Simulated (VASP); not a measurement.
# YPt3 (Pm-3m) in VASP: notebook

Runs on YPt3. Level: r2SCAN. Tasks: single point.

Program: VASP 6.6.1. These are calculated values, not measurements. Logs are shortened: lines on timing, memory, paths and dates and some standing lists are left out, and cuts for length are marked.

## Step 1: The cell of the first run

Symmetry: Pm-3m, No. 221, cubic system. The conventional cell has a = 4.070 Å, b = 4.070 Å, c = 4.070 Å, α = 90.00°, β = 90.00°, γ = 90.00°. Y (site symmetry m-3m) has 12 Pt at 2.88 Å within 3.8 Å. Pt (site symmetry 4/mmm) has 4 Y at 2.88 Å and 8 Pt at 2.88 Å within 3.8 Å.

## Step 2: Single point, r2SCAN

File POSCAR:

```
YPt3
1.0
    4.0702979700      0.0000000000      0.0000000000
    0.0000000000      4.0702979700      0.0000000000
    0.0000000000      0.0000000000      4.0702979700
Y Pt
1 3
Direct
    0.0000000000      0.0000000000      0.0000000000
    0.0000000000      0.5000000000      0.5000000000
    0.5000000000      0.0000000000      0.5000000000
    0.5000000000      0.5000000000      0.0000000000
```

File INCAR.step1:

```
  ALGO = Normal
  EDIFF = 1E-5
  ENCUT = 550
  GGA = PE
  GGA_COMPAT = False
  ISMEAR = -1
  LASPH = True
  LCHARG = False
  LREAL = False
  LWAVE = True
  NBANDS = 28
  NELM = 120
  PREC = Accurate
  SIGMA = 0.1
```

File INCAR.step2:

```
  ALGO = Normal
  EDIFF = 1E-6
  ENCUT = 550
  GGA_COMPAT = False
  ISIF = 2
  ISMEAR = -1
  ISTART = 1
  LASPH = True
  LCHARG = False
  LMIXTAU = True
  LREAL = False
  LWAVE = False
  METAGGA = R2SCAN
  NBANDS = 28
  NELM = 120
  PREC = Accurate
  SIGMA = 0.1
```

File KPOINTS:

```
k-points
0
Gamma
  8 8 8
```

Potentials or basis: VASP PAW PBE potentials, release 64 (Y_sv, Pt).

Launch:

```
cat potpaw_PBE.64/Y_sv/POTCAR potpaw_PBE.64/Pt/POTCAR > POTCAR
cp INCAR.step1 INCAR
mpirun -np 1 vasp_std > vasp.out
cp INCAR.step2 INCAR
mpirun -np 1 vasp_std > vasp.out
```

OUTCAR:

```text
EDIFF = 1E-6
   ENCUT = 550
   ISIF = 2
   ISMEAR = -1
   ISTART = 1
   LASPH = True
   LREAL = False
   METAGGA = R2SCAN
   NELM = 120
   PREC = Accurate

 ion  position               nearest neighbor table
   1  0.000  0.000  0.000-   2 2.88   3 2.88   4 2.88   2 2.88   3 2.88   2 2.88   4 2.88   2 2.88
                             3 2.88   4 2.88   3 2.88   4 2.88
   2  0.000  0.500  0.500-   1 2.88   3 2.88   4 2.88   1 2.88   4 2.88   1 2.88   3 2.88   1 2.88
                             3 2.88   4 2.88   4 2.88   3 2.88
   3  0.500  0.000  0.500-   1 2.88   2 2.88   4 2.88   1 2.88   4 2.88   2 2.88   4 2.88   4 2.88
                             1 2.88   2 2.88   1 2.88   2 2.88
   4  0.500  0.500  0.000-   1 2.88   2 2.88   3 2.88   2 2.88   3 2.88   1 2.88   3 2.88   3 2.88
                             1 2.88   2 2.88   2 2.88   1 2.88

  LATTYP: Found a simple cubic cell.
 ALAT       =     4.0702979700

  Lattice vectors:

 A1 = (   4.0702979700,   0.0000000000,   0.0000000000)
 A2 = (   0.0000000000,   4.0702979700,   0.0000000000)
 A3 = (   0.0000000000,   0.0000000000,   4.0702979700)

Analysis of symmetry for initial positions (statically):
=====================================================================
 Subroutine PRICEL returns:
 Original cell was already a primitive cell.

 Routine SETGRP: Setting up the symmetry group for a
 simple cubic supercell.

 Subroutine GETGRP returns: Found 48 space group operations
 (whereof 48 operations were pure point group operations)
 out of a pool of 48 trial point group operations.

The static configuration has the point symmetry O_h .

Analysis of symmetry for dynamics (positions and initial velocities):
=====================================================================
 Subroutine PRICEL returns:
 Original cell was already a primitive cell.

 Routine SETGRP: Setting up the symmetry group for a
 simple cubic supercell.

 Subroutine GETGRP returns: Found 48 space group operations
 (whereof 48 operations were pure point group operations)
 out of a pool of 48 trial point group operations.

The dynamic configuration has the point symmetry O_h .

 Subroutine INISYM returns: Found 48 space group operations
 (whereof 48 operations are pure point group operations),
 and found     1 'primitive' translations

----------------------------------------------------------------------------------------

                                     Primitive cell

  volume of cell :      67.4340

  direct lattice vectors                    reciprocal lattice vectors
     4.070297970  0.000000000  0.000000000     0.245682259  0.000000000  0.000000000
     0.000000000  4.070297970  0.000000000     0.000000000  0.245682259  0.000000000
     0.000000000  0.000000000  4.070297970     0.000000000  0.000000000  0.245682259

  length of vectors
     4.070297970  4.070297970  4.070297970     0.245682259  0.245682259  0.245682259

  position of ions in fractional coordinates (direct lattice)
     0.000000000  0.000000000  0.000000000
     0.000000000  0.500000000  0.500000000
     0.500000000  0.000000000  0.500000000
     0.500000000  0.500000000  0.000000000

  ion indices of the primitive-cell ions
   primitive index   ion index
                 1           1
                 2           2
                 3           3
                 4           4

----------------------------------------------------------------------------------------

 KPOINTS: k-points

Automatic generation of k-mesh.
 Grid dimensions read from file:
 generate k-points for:    8    8    8

 Generating k-lattice:

  Cartesian coordinates                     Fractional coordinates (reciprocal lattice)
     0.030710282  0.000000000  0.000000000     0.125000000  0.000000000  0.000000000
     0.000000000  0.030710282  0.000000000     0.000000000  0.125000000  0.000000000
     0.000000000  0.000000000  0.030710282     0.000000000  0.000000000  0.125000000

  Length of vectors
     0.030710282  0.030710282  0.030710282

  Shift w.r.t. Gamma in fractional coordinates (k-lattice)
     0.000000000  0.000000000  0.000000000

 Subroutine IBZKPT returns following result:
 ===========================================

 Found     35 irreducible k-points:

 Following reciprocal coordinates:
            Coordinates               Weight
  0.000000  0.000000  0.000000      1.000000
  0.125000  0.000000  0.000000      6.000000
  0.250000  0.000000  0.000000      6.000000
  0.375000  0.000000  0.000000      6.000000
  0.500000  0.000000  0.000000      3.000000
  0.125000  0.125000  0.000000     12.000000
[... 16 lines left out ...]
  0.375000  0.375000  0.125000     24.000000
  0.500000  0.375000  0.125000     24.000000
 [... further k-points ...]
   k-points           NKPTS =     35   k-points in BZ     NKDIM =     35   number of bands    NBANDS=     28
   number of dos      NEDOS =    301   number of ions     NIONS =      4
   total plane-waves  NPLWV =  32768
   dimension x,y,z NGX =    32 NGY =   32 NGZ =   32
   dimension x,y,z NGXF=    64 NGYF=   64 NGZF=   64
   ions per type =               1   3
   NGX,Y,Z   is equivalent  to a cutoff of  13.07, 13.07, 13.07 a.u.
   NGXF,Y,Z  is equivalent  to a cutoff of  26.14, 26.14, 26.14 a.u.
 SYSTEM =  unknown system
   PREC   = accura    normal or accurate (medium, high low for compatibility)
   ISTART =      1    job   : 0-new  1-cont  2-samecut
   ICHARG =      0    charge: 1-file 2-atom 10-const
   ISPIN  =      1    spin polarized calculation?
   LNONCOLLINEAR =      F non collinear calculations
   LSORBIT =      F    spin-orbit coupling
   LASPH  =      T    aspherical Exc in radial PAW
   ENCUT  =  550.0 eV  40.42 Ry    6.36 a.u.   7.78  7.78  7.78*2*pi/ulx,y,z
   NELM   =    120;   NELMIN=  2; NELMDL=  0     # of ELM steps
   EDIFF  = 0.1E-05   stopping-criterion for ELM
   LREAL  =      F    real-space projection
   EDIFFG = 0.1E-04   stopping-criterion for IOM
   NSW    =      0    number of steps for IOM
   IBRION =     -1    ionic relax: 0-MD 1-quasi-New 2-CG
   NFREE  =      0    steps in history (QN), initial steepest desc. (CG)
   ISIF   =      2    stress and relaxation
   ISYM   =      2    0-nonsym 1-usesym 2-fastsym
   POTIM  = 0.5000    time-step for ionic-motion
   TEBEG  =    0.0;   TEEND  =   0.0 temperature during run
   PSTRESS=    0.0 pullay stress
   NELECT =      41.0000    total number of electrons
   NUPDOWN=      -1.0000    fix difference up-down
   EMIN   =  10.00;   EMAX   =-10.00  energy-range for DOS
   EFERMI =   0.00;   METHOD = LEGACY
   ISMEAR =    -1;   SIGMA  =   0.10  broadening in eV -4-tet -1-fermi 0-gaus
   EFERMI_NEDOS =   21; number of points for ismear=-14 and -15
   IALGO  =     38    algorithm
   IMIX   =      4    mixing-type and parameters
     AMIX     =   0.40;   BMIX     =  1.00
     AMIX_MAG =   1.60;   BMIX_MAG =  1.00
  volume/ion in A,a.u.               =      16.86       113.77
  Fermi-wavevector in a.u.,A,eV,Ry     =   1.386894  2.620849 26.170463  1.923475
  Thomas-Fermi vector in A             =   2.511167
   LORBIT       =      0    0 simple, 1 ext, 2 COOP (PROOUT), +10 PAW based schemes
   METAGGA = R2SCAN    functional components
   LHFCALC =     F    Hartree Fock is set to
   AEXX    =    0.0000 exact exchange contribution
   IVDW    =     0    specifies the selected vdW correction
   LEPSILON=     F    determine dielectric tensor
   LRPA    =     F    only Hartree local field effects (RPA)
 non-spin polarized calculation
  energy-cutoff  :      550.00
  volume of cell :       67.43
 maximum number of plane-waves:      2000
 NGX is ok and might be reduce to    32
   NGX = 15   NGY = 15   NGZ = 15

 number of electron      40.9999996 magnetization

 Free energy of the ion-electron system (eV)
  ---------------------------------------------------
  ext. energy  EPLUGINS =         0.00000000
  ---------------------------------------------------
  free energy    TOTEN  =      -179.07217788 eV

  energy without entropy =     -178.98214669  energy(sigma->0) =     -179.02716229

 E-fermi :   8.6768     XC(G=0): -13.7007

 val. band max:        8.6648550971   @ k =   0.5000   0.5000   0.2500
 cond. band min:       8.6792977846   @ k =   0.5000   0.1250   0.0000
 fundamental gap:      0.0144426875
 Fermi energy:         8.6768079327

 k-point     1 :       0.0000    0.0000    0.0000
  band No.  band energies     occupation
      1     -34.2586      2.00000
      2     -13.6944      2.00000
      3     -13.6944      2.00000
      4     -13.6944      2.00000
      5      -0.0409      2.00000
      6       2.6078      2.00000
[... 20 lines left out ...]
     27      15.6627      0.00000
     28      15.6627      0.00000

 k-point     2 :       0.1250    0.0000    0.0000
  band No.  band energies     occupation
      1     -34.2572      2.00000
      2     -13.7233      2.00000
      3     -13.6982      2.00000
      4     -13.6982      2.00000
      5       0.1744      2.00000
      6       2.7202      2.00000
[... 20 lines left out ...]
     27      15.5738      0.00000
     28      15.6081      0.00000

 k-point     3 :       0.2500    0.0000    0.0000
  band No.  band energies     occupation
      1     -34.2536      2.00000
      2     -13.7918      2.00000
      3     -13.7074      2.00000
      4     -13.7074      2.00000
      5       0.7858      2.00000
      6       2.9902      2.00000
[... 20 lines left out ...]
     27      15.8499      0.00000
     28      16.0627      0.00000

 k-point     4 :       0.3750    0.0000    0.0000
  band No.  band energies     occupation
      1     -34.2501      2.00000
      2     -13.8590      2.00000
      3     -13.7165      2.00000
      4     -13.7165      2.00000
      5       1.6598      2.00000
      6       3.2282      2.00000
[... 20 lines left out ...]
     27      15.3880      0.00000
     28      17.2462      0.00000

 k-point     5 :       0.5000    0.0000    0.0000
  band No.  band energies     occupation
      1     -34.2487      2.00000
      2     -13.8865      2.00000
      3     -13.7203      2.00000
      4     -13.7203      2.00000
      5       2.2650      2.00000
      6       3.2155      2.00000
[... 20 lines left out ...]
     27      15.3495      0.00000
     28      18.2655      0.00000

 k-point     6 :       0.1250    0.1250    0.0000
  band No.  band energies     occupation
      1     -34.2558      2.00000
      2     -13.7349      2.00000
      3     -13.7157      2.00000
      4     -13.7019      2.00000
      5       0.3810      2.00000
      6       2.8613      2.00000
[... 463 lines left out ...]
      5       2.2453      2.00000
      6       3.5402      2.00000
[... 20 lines left out ...]
     27      16.0926      0.00000
     28      16.2226      0.00000

 k-point    22 :       0.5000    0.2500    0.1250
  band No.  band energies     occupation
      1     -34.2458      2.00000
      2     -13.8525      2.00000
      3     -13.7796      2.00000
      4     -13.7378      2.00000
      5       2.7194      2.00000
      6       3.4006      2.00000
[... 20 lines left out ...]
     27      16.0329      0.00000
     28      16.4786      0.00000

 k-point    23 :       0.3750    0.3750    0.1250
  band No.  band energies     occupation
      1     -34.2450      2.00000
      2     -13.8286      2.00000
      3     -13.8080      2.00000
      4     -13.7423      2.00000
      5       2.6838      2.00000
      6       3.6352      2.00000
[... 20 lines left out ...]
     27      15.8318      0.00000
     28      15.9857      0.00000

 k-point    24 :       0.5000    0.3750    0.1250
  band No.  band energies     occupation
      1     -34.2443      2.00000
      2     -13.8338      2.00000
      3     -13.8124      2.00000
      4     -13.7446      2.00000
      5       3.0306      2.00000
      6       3.3743      2.00000
[... 20 lines left out ...]
     27      15.8219      0.00000
     28      16.0586      0.00000

 [... further k-points ...]

------------------------ aborting loop because EDIFF is reached ----------------------------------------

  FORCE on cell =-STRESS in cart. coord.  units (eV):
  Direction    XX          YY          ZZ          XY          YZ          ZX
  --------------------------------------------------------------------------------------
  -------------------------------------------------------------------------------------
  Total        1.8277501      1.8277501      1.8277501      0.0000000      0.0000000     -0.0000000
  in kB       43.4258971     43.4258971     43.4258971      0.0000000      0.0000000     -0.0000000
  external PRESSURE =      43.4258971 kB  Pullay stress =       0.0000000 kB

 VOLUME and BASIS-vectors are now :
 -----------------------------------------------------------------------------
  energy-cutoff  :      550.00
  volume of cell :       67.43
      direct lattice vectors                 reciprocal lattice vectors
     4.070297970  0.000000000  0.000000000     0.245682259  0.000000000  0.000000000
     0.000000000  4.070297970  0.000000000     0.000000000  0.245682259  0.000000000
     0.000000000  0.000000000  4.070297970     0.000000000  0.000000000  0.245682259

 POSITION                                       TOTAL-FORCE (eV/Angst)
 -----------------------------------------------------------------------------------
      0.00000      0.00000      0.00000         0.000000      0.000000      0.000000
      0.00000      2.03515      2.03515         0.000000      0.000000      0.000000
      2.03515      0.00000      2.03515         0.000000      0.000000      0.000000
      2.03515      2.03515      0.00000         0.000000      0.000000      0.000000
 -----------------------------------------------------------------------------------
    total drift:                                0.000000     -0.000000     -0.000000

  FREE ENERGIE OF THE ION-ELECTRON SYSTEM (eV)
  ---------------------------------------------------
  free  energy   TOTEN  =      -179.0721778822 eV

  energy  without entropy=     -178.9821466931  energy(sigma->0) =     -179.02716229
```

It took 71 s on 1 thread of Intel Xeon 6975P-C (Granite Rapids), shared host; peak memory 0.23 GiB.

What came out:

* Free energy: -179.0722 eV
* Pressure: 4.3 GPa
* Band gap on the k mesh: zero (an odd number of electrons rules out a gap without spin polarisation)

Caveat: the cell stands under pressure; the PAW data sets were made with another functional, which shifts forces and pressure a little; spin-orbit coupling is left out, which moves the levels of the heavy elements.

## Step 3: Single point, r2SCAN

This run uses another cell than the first one, of 17.20 Å³/atom.

File POSCAR:

```
YPt3
1.0
    4.0978008160      0.0000000000      0.0000000000
    0.0000000000      4.0978008160      0.0000000000
    0.0000000000      0.0000000000      4.0978008160
Y Pt
1 3
Direct
    0.0000000000      0.0000000000      0.0000000000
    0.0000000000      0.5000000000      0.5000000000
    0.5000000000      0.0000000000      0.5000000000
    0.5000000000      0.5000000000      0.0000000000
```

File INCAR.step1:

```
SYSTEM = YPt3
PREC = Accurate
ENCUT = 550
ISMEAR = -1
SIGMA = 0.1
LREAL = .FALSE.
LASPH = .TRUE.
NELM = 120
NBANDS = 28
GGA = PE
ALGO = Normal
EDIFF = 1E-5
LWAVE = .TRUE.
LCHARG = .FALSE.
GGA_COMPAT = .FALSE.
```

File INCAR.step2:

```
SYSTEM = YPt3
PREC = Accurate
ENCUT = 550
EDIFF = 1E-6
ISMEAR = -1
SIGMA = 0.1
LREAL = .FALSE.
LASPH = .TRUE.
NELM = 120
ALGO = Normal
ISIF = 2
LWAVE = .FALSE.
LCHARG = .TRUE.
METAGGA = R2SCAN
LMIXTAU = .TRUE.
LELF = .TRUE.
LVHAR = .TRUE.
NBANDS = 28
ISTART = 1
GGA_COMPAT = .FALSE.
```

File KPOINTS:

```
Automatic mesh
0
G
  8 8 8
  0 0 0
```

Potentials or basis: VASP PAW PBE potentials, release 64 (Y_sv, Pt).

Launch:

```
cat potpaw_PBE.64/Y_sv/POTCAR potpaw_PBE.64/Pt/POTCAR > POTCAR
cp INCAR.step1 INCAR
mpirun -np 1 vasp_std > vasp.out
cp INCAR.step2 INCAR
mpirun -np 1 vasp_std > vasp.out
```

Run time: 74 s. Hardware: 1 thread of Intel Xeon 6975P-C (Granite Rapids), shared host; peak memory 0.23 GiB.

The run converged. Its results:

```yaml
Free_energy: -179.0924 eV
Pressure: 0.4 GPa
Band_gap_on_the_k_mesh: zero (an odd number of electrons rules out a gap without spin polarisation)
```

Levels at points of the mesh, in eV from the Fermi level:
```tsv
k point	band 17	band 18	band 19	band 20	band 21	band 22	band 23	band 24	band 25	band 26
(0.00, 0.00, 0.00)	-0.19	0.35	0.35	0.35	2.90	2.90	2.90	4.16	4.16	6.86
(0.50, 0.00, 0.00)	-2.04	-1.93	-1.93	-0.91	0.35	2.40	2.40	3.61	4.64	6.05
(0.50, 0.50, 0.00)	-2.29	-2.29	-1.81	-1.53	-0.96	1.82	1.82	3.42	3.42	4.79
(0.50, 0.50, 0.50)	-0.09	-0.08	-0.08	-0.08	1.32	1.32	1.32	2.76	2.76	2.76
```

Caveat: the PAW data sets were made with another functional, which shifts forces and pressure a little; spin-orbit coupling is left out, which moves the levels of the heavy elements.

## Step 4: Single point, r2SCAN

This run uses another cell than the first one, of 17.20 Å³/atom.

File POSCAR:

```
YPt3
1.0
    4.0978008200      0.0000000000      0.0000000000
    0.0000000000      4.0978008200      0.0000000000
    0.0000000000      0.0000000000      4.0978008200
Y Pt
1 3
Direct
    0.0000000000      0.0000000000      0.0000000000
    0.0000000000      0.5000000000      0.5000000000
    0.5000000000      0.0000000000      0.5000000000
    0.5000000000      0.5000000000      0.0000000000
```

File INCAR.step1:

```
  PREC = Accurate
  ENCUT = 550
  ISMEAR = -1
  SIGMA = 0.1
  LREAL = False
  LASPH = True
  NELM = 120
  NBANDS = 28
  GGA = PE
  ALGO = Normal
  EDIFF = 1E-5
  LWAVE = True
  LCHARG = False
  GGA_COMPAT = False
```

File INCAR.step2:

```
  PREC = Accurate
  ENCUT = 550
  EDIFF = 1E-6
  ISMEAR = -1
  SIGMA = 0.1
  LREAL = False
  LASPH = True
  NELM = 120
  ALGO = Normal
  ISIF = 2
  LWAVE = False
  LCHARG = False
  METAGGA = R2SCAN
  LMIXTAU = True
  NBANDS = 28
  ISTART = 1
  GGA_COMPAT = False
```

File KPOINTS:

```
Automatic mesh
0
Gamma
  8 8 8
```

Launch:

```
cat potpaw_PBE.64/Y_sv/POTCAR potpaw_PBE.64/Pt/POTCAR > POTCAR
cp INCAR.step1 INCAR
mpirun -np 1 vasp_std > vasp.out
cp INCAR.step2 INCAR
mpirun -np 1 vasp_std > vasp.out
```

Run time: 72 s. Hardware: 1 thread of Intel Xeon 6975P-C (Granite Rapids), shared host; peak memory 0.23 GiB.

It converged, with:

| Quantity | Value |
| --- | --- |
| Free energy | -179.0924 eV |
| Pressure | 0.4 GPa |
| Band gap on the k mesh | zero (an odd number of electrons rules out a gap without spin polarisation) |

Levels at points of the mesh, in eV from the Fermi level:
| k point | band 17 | band 18 | band 19 | band 20 | band 21 | band 22 | band 23 | band 24 | band 25 | band 26 |
| --- | --- | --- | --- | --- | --- | --- | --- | --- | --- | --- |
| (0.00, 0.00, 0.00) | -0.19 | 0.35 | 0.35 | 0.35 | 2.90 | 2.90 | 2.90 | 4.16 | 4.16 | 6.86 |
| (0.50, 0.00, 0.00) | -2.04 | -1.93 | -1.93 | -0.91 | 0.35 | 2.40 | 2.40 | 3.61 | 4.64 | 6.05 |
| (0.50, 0.50, 0.00) | -2.29 | -2.29 | -1.81 | -1.53 | -0.96 | 1.82 | 1.82 | 3.42 | 3.42 | 4.79 |
| (0.50, 0.50, 0.50) | -0.09 | -0.08 | -0.08 | -0.08 | 1.32 | 1.32 | 1.32 | 2.76 | 2.76 | 2.76 |

Caveat: the PAW data sets were made with another functional, which shifts forces and pressure a little; spin-orbit coupling is left out, which moves the levels of the heavy elements.

(Part 1 of 2 ends here.)
